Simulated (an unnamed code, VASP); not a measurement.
# PtSe2 (Sudovikovite) in two plane-wave programs, part 2 of 2

One calculation is typed for both programs; each brings its own data sets. How far apart do they land? Of the first pair: The structure shown is the start of the unnamed-code relaxation below; VASP solves that cell, so the two are compared at the walk's first step.

VASP 6.6.1 and the unnamed code.

So far. Step 3 (VASP: single point, PBE with D3(BJ), start cell, pair 1): The run ends at a pressure of 1.61 GPa, with forces up to 0.11 eV/Å.

### 6. VASP: single point, PBE with D3(BJ), cell relaxed in part, pair 2

Level of this step: PBE with D3(BJ); plane waves and PAW (Se, Pt) (VASP).

The same cell, functional, mesh and smearing now go to VASP, with its own data sets.

The input, INCAR:

```
SYSTEM = PtSe2
PREC = Accurate
ENCUT = 500
EDIFF = 1E-06
NELM = 120
ISMEAR = 1
SIGMA = 0.2
LREAL = .FALSE.
ALGO = Normal
GGA = PE
IVDW = 12
NBANDS = 17
LASPH = .TRUE.
LORBIT = 11
LWAVE = .FALSE.
LCHARG = .FALSE.
ISIF = 2
GGA_COMPAT = .FALSE.
KPAR = 2
```

The input, POSCAR:

```
PtSe2
1.0
    3.8002276925      0.0000000000      0.0000000000
   -1.9001138463      3.2910937219      0.0000000000
    0.0000000000      0.0000000000      4.6256165278
Se Pt
2 1
Direct
    0.3333333334      0.6666666666      0.2704827970
    0.6666666666      0.3333333334      0.7295172030
    0.0000000000      0.0000000000      0.0000000000
```

The input, KPOINTS:

```
Automatic mesh
0
Gamma
15 15 10
0 0 0
```

Potentials, in the order of the species: Se and Pt (PBE family, release 64).

Launch:

```
mpirun -np 2 vasp_std
```

Numbers of over 12 decimals in the logs are rounded to 6 here.

The log of the run:

```text
[... set-up lines as in an earlier step ...]
 entering main loop
       N       E                     dE             d eps       ncg     rms          rms(c)
DAV:   1     0.109779761292E+03    0.10978E+03   -0.10038E+04  8188   0.111E+03
DAV:   2    -0.102039252097E+02   -0.11998E+03   -0.11650E+03 10258   0.218E+02
DAV:   3    -0.148070147733E+02   -0.46031E+01   -0.45662E+01  9644   0.436E+01
DAV:   4    -0.148394153955E+02   -0.32401E-01   -0.32389E-01 10404   0.400E+00
[...]
DAV:  10    -0.141377919332E+02   -0.11577E-03   -0.11804E-03  9437   0.215E-01    0.383E-02
DAV:  11    -0.141377953415E+02   -0.34082E-05   -0.39291E-05 10702   0.518E-02    0.257E-02
DAV:  12    -0.141377950713E+02    0.27012E-06   -0.59305E-06  8839   0.184E-02
   1 F= -.15649745E+02 E0= -.15650106E+02  d E =0.108062E-02
```

Parts of OUTCAR (step 6):

```text
 Edisp (eV)   -1.51195

  Total      -0.00418    -0.00418     0.82929     0.00000     0.00000     0.00000
  in kB      -0.11584    -0.11584    22.96657     0.00000     0.00000     0.00000
  external pressure =        7.58 kB  Pullay stress =        0.00 kB

 POSITION                                       TOTAL-FORCE (eV/Angst)
 -----------------------------------------------------------------------------------
      0.00000      2.19406      1.25115        -0.000000      0.000000      0.006372
      1.90011      1.09703      3.37447         0.000000     -0.000000     -0.006372
      0.00000      0.00000      0.00000        -0.000000      0.000000      0.000000
 -----------------------------------------------------------------------------------
    total drift:                                0.000000      0.000000     -0.000000

  FREE ENERGIE OF THE ION-ELECTRON SYSTEM (eV)
  ---------------------------------------------------
  free  energy   TOTEN  =       -15.6497454745 eV

  energy  without entropy=      -15.6508260948  energy(sigma->0) =      -15.65010568

[... 1 part as in an earlier step ...]

[... 2 further parts left out ...]
[key lines of the parts left out:]
E-fermi :   6.9982
```

The run ends at a pressure of 0.76 GPa, with forces up to 0.0064 eV/Å.

### 7. Comparison

What differs besides the data sets and the points named for the pairs above, as far as they apply: the data sets hold 50 valence electrons in the unnamed code (on its PAW soft_1 files) and 22 in VASP; the cutoff is 420 eV in the unnamed code and 500 eV in VASP; the unnamed code's pressure holds a Pulay correction, VASP's none. Total energies have different zeros and are not compared.

Both answers:

```tsv
quantity	unnamed code	VASP	difference
pressure (GPa)	0.77	0.76	+0.01
```

The largest component of a force difference here is 6 meV/Å.

### 8. The unnamed code: relaxation, PBE with D3(BJ)

The two programs are compared at the cell with which this relaxation starts, whose forces are those of its first step. The cell compared in this pair holds 57.99 Å³, against 57.85 Å³ for the pair before.

The structure compared here is the start of the unnamed-code relaxation; VASP solves that cell, so the two are compared at the walk's first step.

The input, input.yaml:

```yaml
crystal:
  lattice:
    - [3.7851484036, 0.0, 0.0]
    - [-1.8925742018, 3.2780346746, 0.0]
    - [0.0, 0.0, 4.6738000333]
  atoms:
    - { symbol: Se, position: [0.3333333333, 0.6666666667, 0.2682532235] }
    - { symbol: Se, position: [0.6666666667, 0.3333333333, 0.7317467765] }
    - { symbol: Pt, position: [0.0, 0.0, 0.0] }
kpoints:
  mp_grid: { grid: [15, 15, 10] }
hamiltonian:
  xc: pbe
  dispersion: d3bj
  pseudopotentials: { kind: paw, paw: { folder: soft_1 } }
scf:
  occupations: { method: methfessel_paxton, width: 0.2 }
output:
  forces: true
  stress: true
  eigenvalues: true
relax:
  adjacent_minimum: "off"
  f_tol: 0.001
  max_steps: 60
  cell: { stress_tol: 0.01, fix: [c, angles] }
```

Launch:

```
dft run input.yaml --threads 4 --pin off --max-ram 10240MiB --backend cpu --events-out ev --progress --plain --runs-dir out
```

The log of the run:

```text
[...]
Crystal: 3 atoms, lattice volume = 57.992 Å³
Basis set: ecut = 420 eV, 1143 PW (Γ), exchange–correlation on 54×54×64 points (8 copies of the dense FFT grid, shifted against one another)
Bands: 30, of which v1, the nominal top of the filled ones, is band 25 counted from 1 (24 counted from 0)
Symmetry: 4 space group operations
k-points: 608 of 2250
[...]
--- Relaxed structure (5 steps of the walk, 5 accepted, 1 SCFs on fresh bases) ---
[...]
cell:  # Å, volume = 58.2155 Å³
    - [3.792442, 4.978461879064212e-19, 0]
    - [-1.896221, 3.284351, 0]
    - [0, 0, 4.6738000333]
  atoms:
    - { symbol: Se, position: [0.333333, 0.666667, 0.269420] }
    - { symbol: Se, position: [0.666667, 0.333333, 0.730580] }
    - { symbol: Pt, position: [0, 0, 0.0] }
[key lines of the parts left out:]
SCF converged after 6 iterations
Free energy (F): -23465.436883 eV
Fermi energy:    13.667021 eV
P = ⅓ Tr σ = 0.5511 GPa (5.511 kbar)
```

Elapsed: 2.9 min, on 4 threads of Intel Xeon at 2.50GHz (Skylake/Cascade Lake), shared host; peak memory 1 GiB.

### 9. VASP: single point, PBE with D3(BJ), start cell, pair 3

The same cell, functional, mesh and smearing now go to VASP, with its own data sets.

INCAR, as its differences from that of step 6:

```diff
@@ -2,3 +2,3 @@
 PREC = Accurate
-ENCUT = 500
+ENCUT = 400
 EDIFF = 1E-06
```

The input, POSCAR:

```
PtSe2
1.0
    3.7851480000      0.0000000000      0.0000000000
   -1.8925740000      3.2780350000      0.0000000000
    0.0000000000      0.0000000000      4.6738000000
Se Pt
2 1
Direct
    0.3333332316      0.6666664633      0.2682532415
    0.6666666158      0.3333332316      0.7317467585
    0.0000000000      0.0000000000      0.0000000000
```

KPOINTS is that of step 6.

Launch:

```
mpirun -np 2 vasp_std
```

The log of the run:

```text
[... set-up lines as in an earlier step ...]
 entering main loop
       N       E                     dE             d eps       ncg     rms          rms(c)
DAV:   1     0.908520023251E+02    0.90852E+02   -0.87526E+03  8420   0.918E+02
DAV:   2    -0.111933949559E+02   -0.10205E+03   -0.99297E+02 10249   0.197E+02
DAV:   3    -0.148367118774E+02   -0.36433E+01   -0.36189E+01  9612   0.379E+01
DAV:   4    -0.148604705255E+02   -0.23759E-01   -0.23751E-01 10477   0.336E+00
[...]
DAV:  10    -0.141477016798E+02   -0.12583E-03   -0.11595E-03  9456   0.212E-01    0.387E-02
DAV:  11    -0.141477053576E+02   -0.36778E-05   -0.39640E-05 10677   0.522E-02    0.256E-02
DAV:  12    -0.141477051529E+02    0.20474E-06   -0.63030E-06  8754   0.189E-02
   1 F= -.15655371E+02 E0= -.15655684E+02  d E =0.940370E-03
```

Parts of OUTCAR (step 9):

```text
 Edisp (eV)   -1.50767

  Total       0.33592     0.33592     0.82861     0.00000     0.00000     0.00000
  in kB       9.28079     9.28079    22.89259     0.00000     0.00000     0.00000
  external pressure =       13.82 kB  Pullay stress =        0.00 kB

 POSITION                                       TOTAL-FORCE (eV/Angst)
 -----------------------------------------------------------------------------------
     -0.00000      2.18536      1.25376         0.000000     -0.000000      0.113135
      1.89257      1.09268      3.42004        -0.000000     -0.000000     -0.113135
      0.00000      0.00000      0.00000         0.000000      0.000000      0.000000
 -----------------------------------------------------------------------------------
    total drift:                                0.000000      0.000307      0.000000

  FREE ENERGIE OF THE ION-ELECTRON SYSTEM (eV)
  ---------------------------------------------------
  free  energy   TOTEN  =       -15.6553707750 eV

  energy  without entropy=      -15.6563111447  energy(sigma->0) =      -15.65568423

[... 1 part as in an earlier step ...]

[... 2 further parts left out ...]
[key lines of the parts left out:]
E-fermi :   6.9978
```

The run ends at a pressure of 1.38 GPa, with forces up to 0.11 eV/Å.

### 10. Comparison

What differs besides the data sets and the points named for the pairs above, as far as they apply: the data sets hold 50 valence electrons in the unnamed code (on its PAW soft_1 files) and 22 in VASP. Total energies have different zeros and are not compared.

Forces (eV/Å; atoms numbered as in POSCAR):

```tsv
atom	unnamed code x, y, z	VASP x, y, z
Se1	0.000, 0.000, 0.107	0.000, 0.000, 0.113
Se2	0.000, 0.000, -0.107	0.000, 0.000, -0.113
Pt3	0.000, 0.000, 0.000	0.000, 0.000, 0.000
```

The forces differ by 3.1 meV/Å r.m.s., which is 5.8 % of the r.m.s. force of 0.053 eV/Å (both taken over all components).

### 11. Summary of results

```yaml
r_m_s_force_difference_single_point_pbe_with_d3_bj_start_cell_pair_1: 3.2 meV/Å
difference_in_pressure_single_point_pbe_with_d3_bj_cell_relaxed_in_part_pair_2: 0.011 GPa
r_m_s_force_difference_single_point_pbe_with_d3_bj_start_cell_pair_3: 3.1 meV/Å
```

In words: The r.m.s. force difference is 3.2 meV/Å (single point, PBE with D3(BJ), start cell, pair 1), within the 12 meV/Å picked in this series as the mark of a large difference. The data sets hold unlike numbers of valence electrons (50 in the unnamed code and 22 in VASP), so part of the differences may come from the potentials. 1 further pair of this series is not shown here. How closely two codes agree says nothing of how well the functional describes the real material.

[Lines on the potential files, build, host, timing and source positions are cut from VASP's logs without a mark.]

[Logs are printed without paths, hosts, clocks, repeated set-up lines and the standing remarks that a program may print on its own settings, such as how far it seeks lower states.]

[Hosts, paths, dates, database ids (printed as entryN), source tags and the programs' standing remarks are cut or masked in the printed files.]

[VASP runs that did not converge can be left out without a line of their own.]
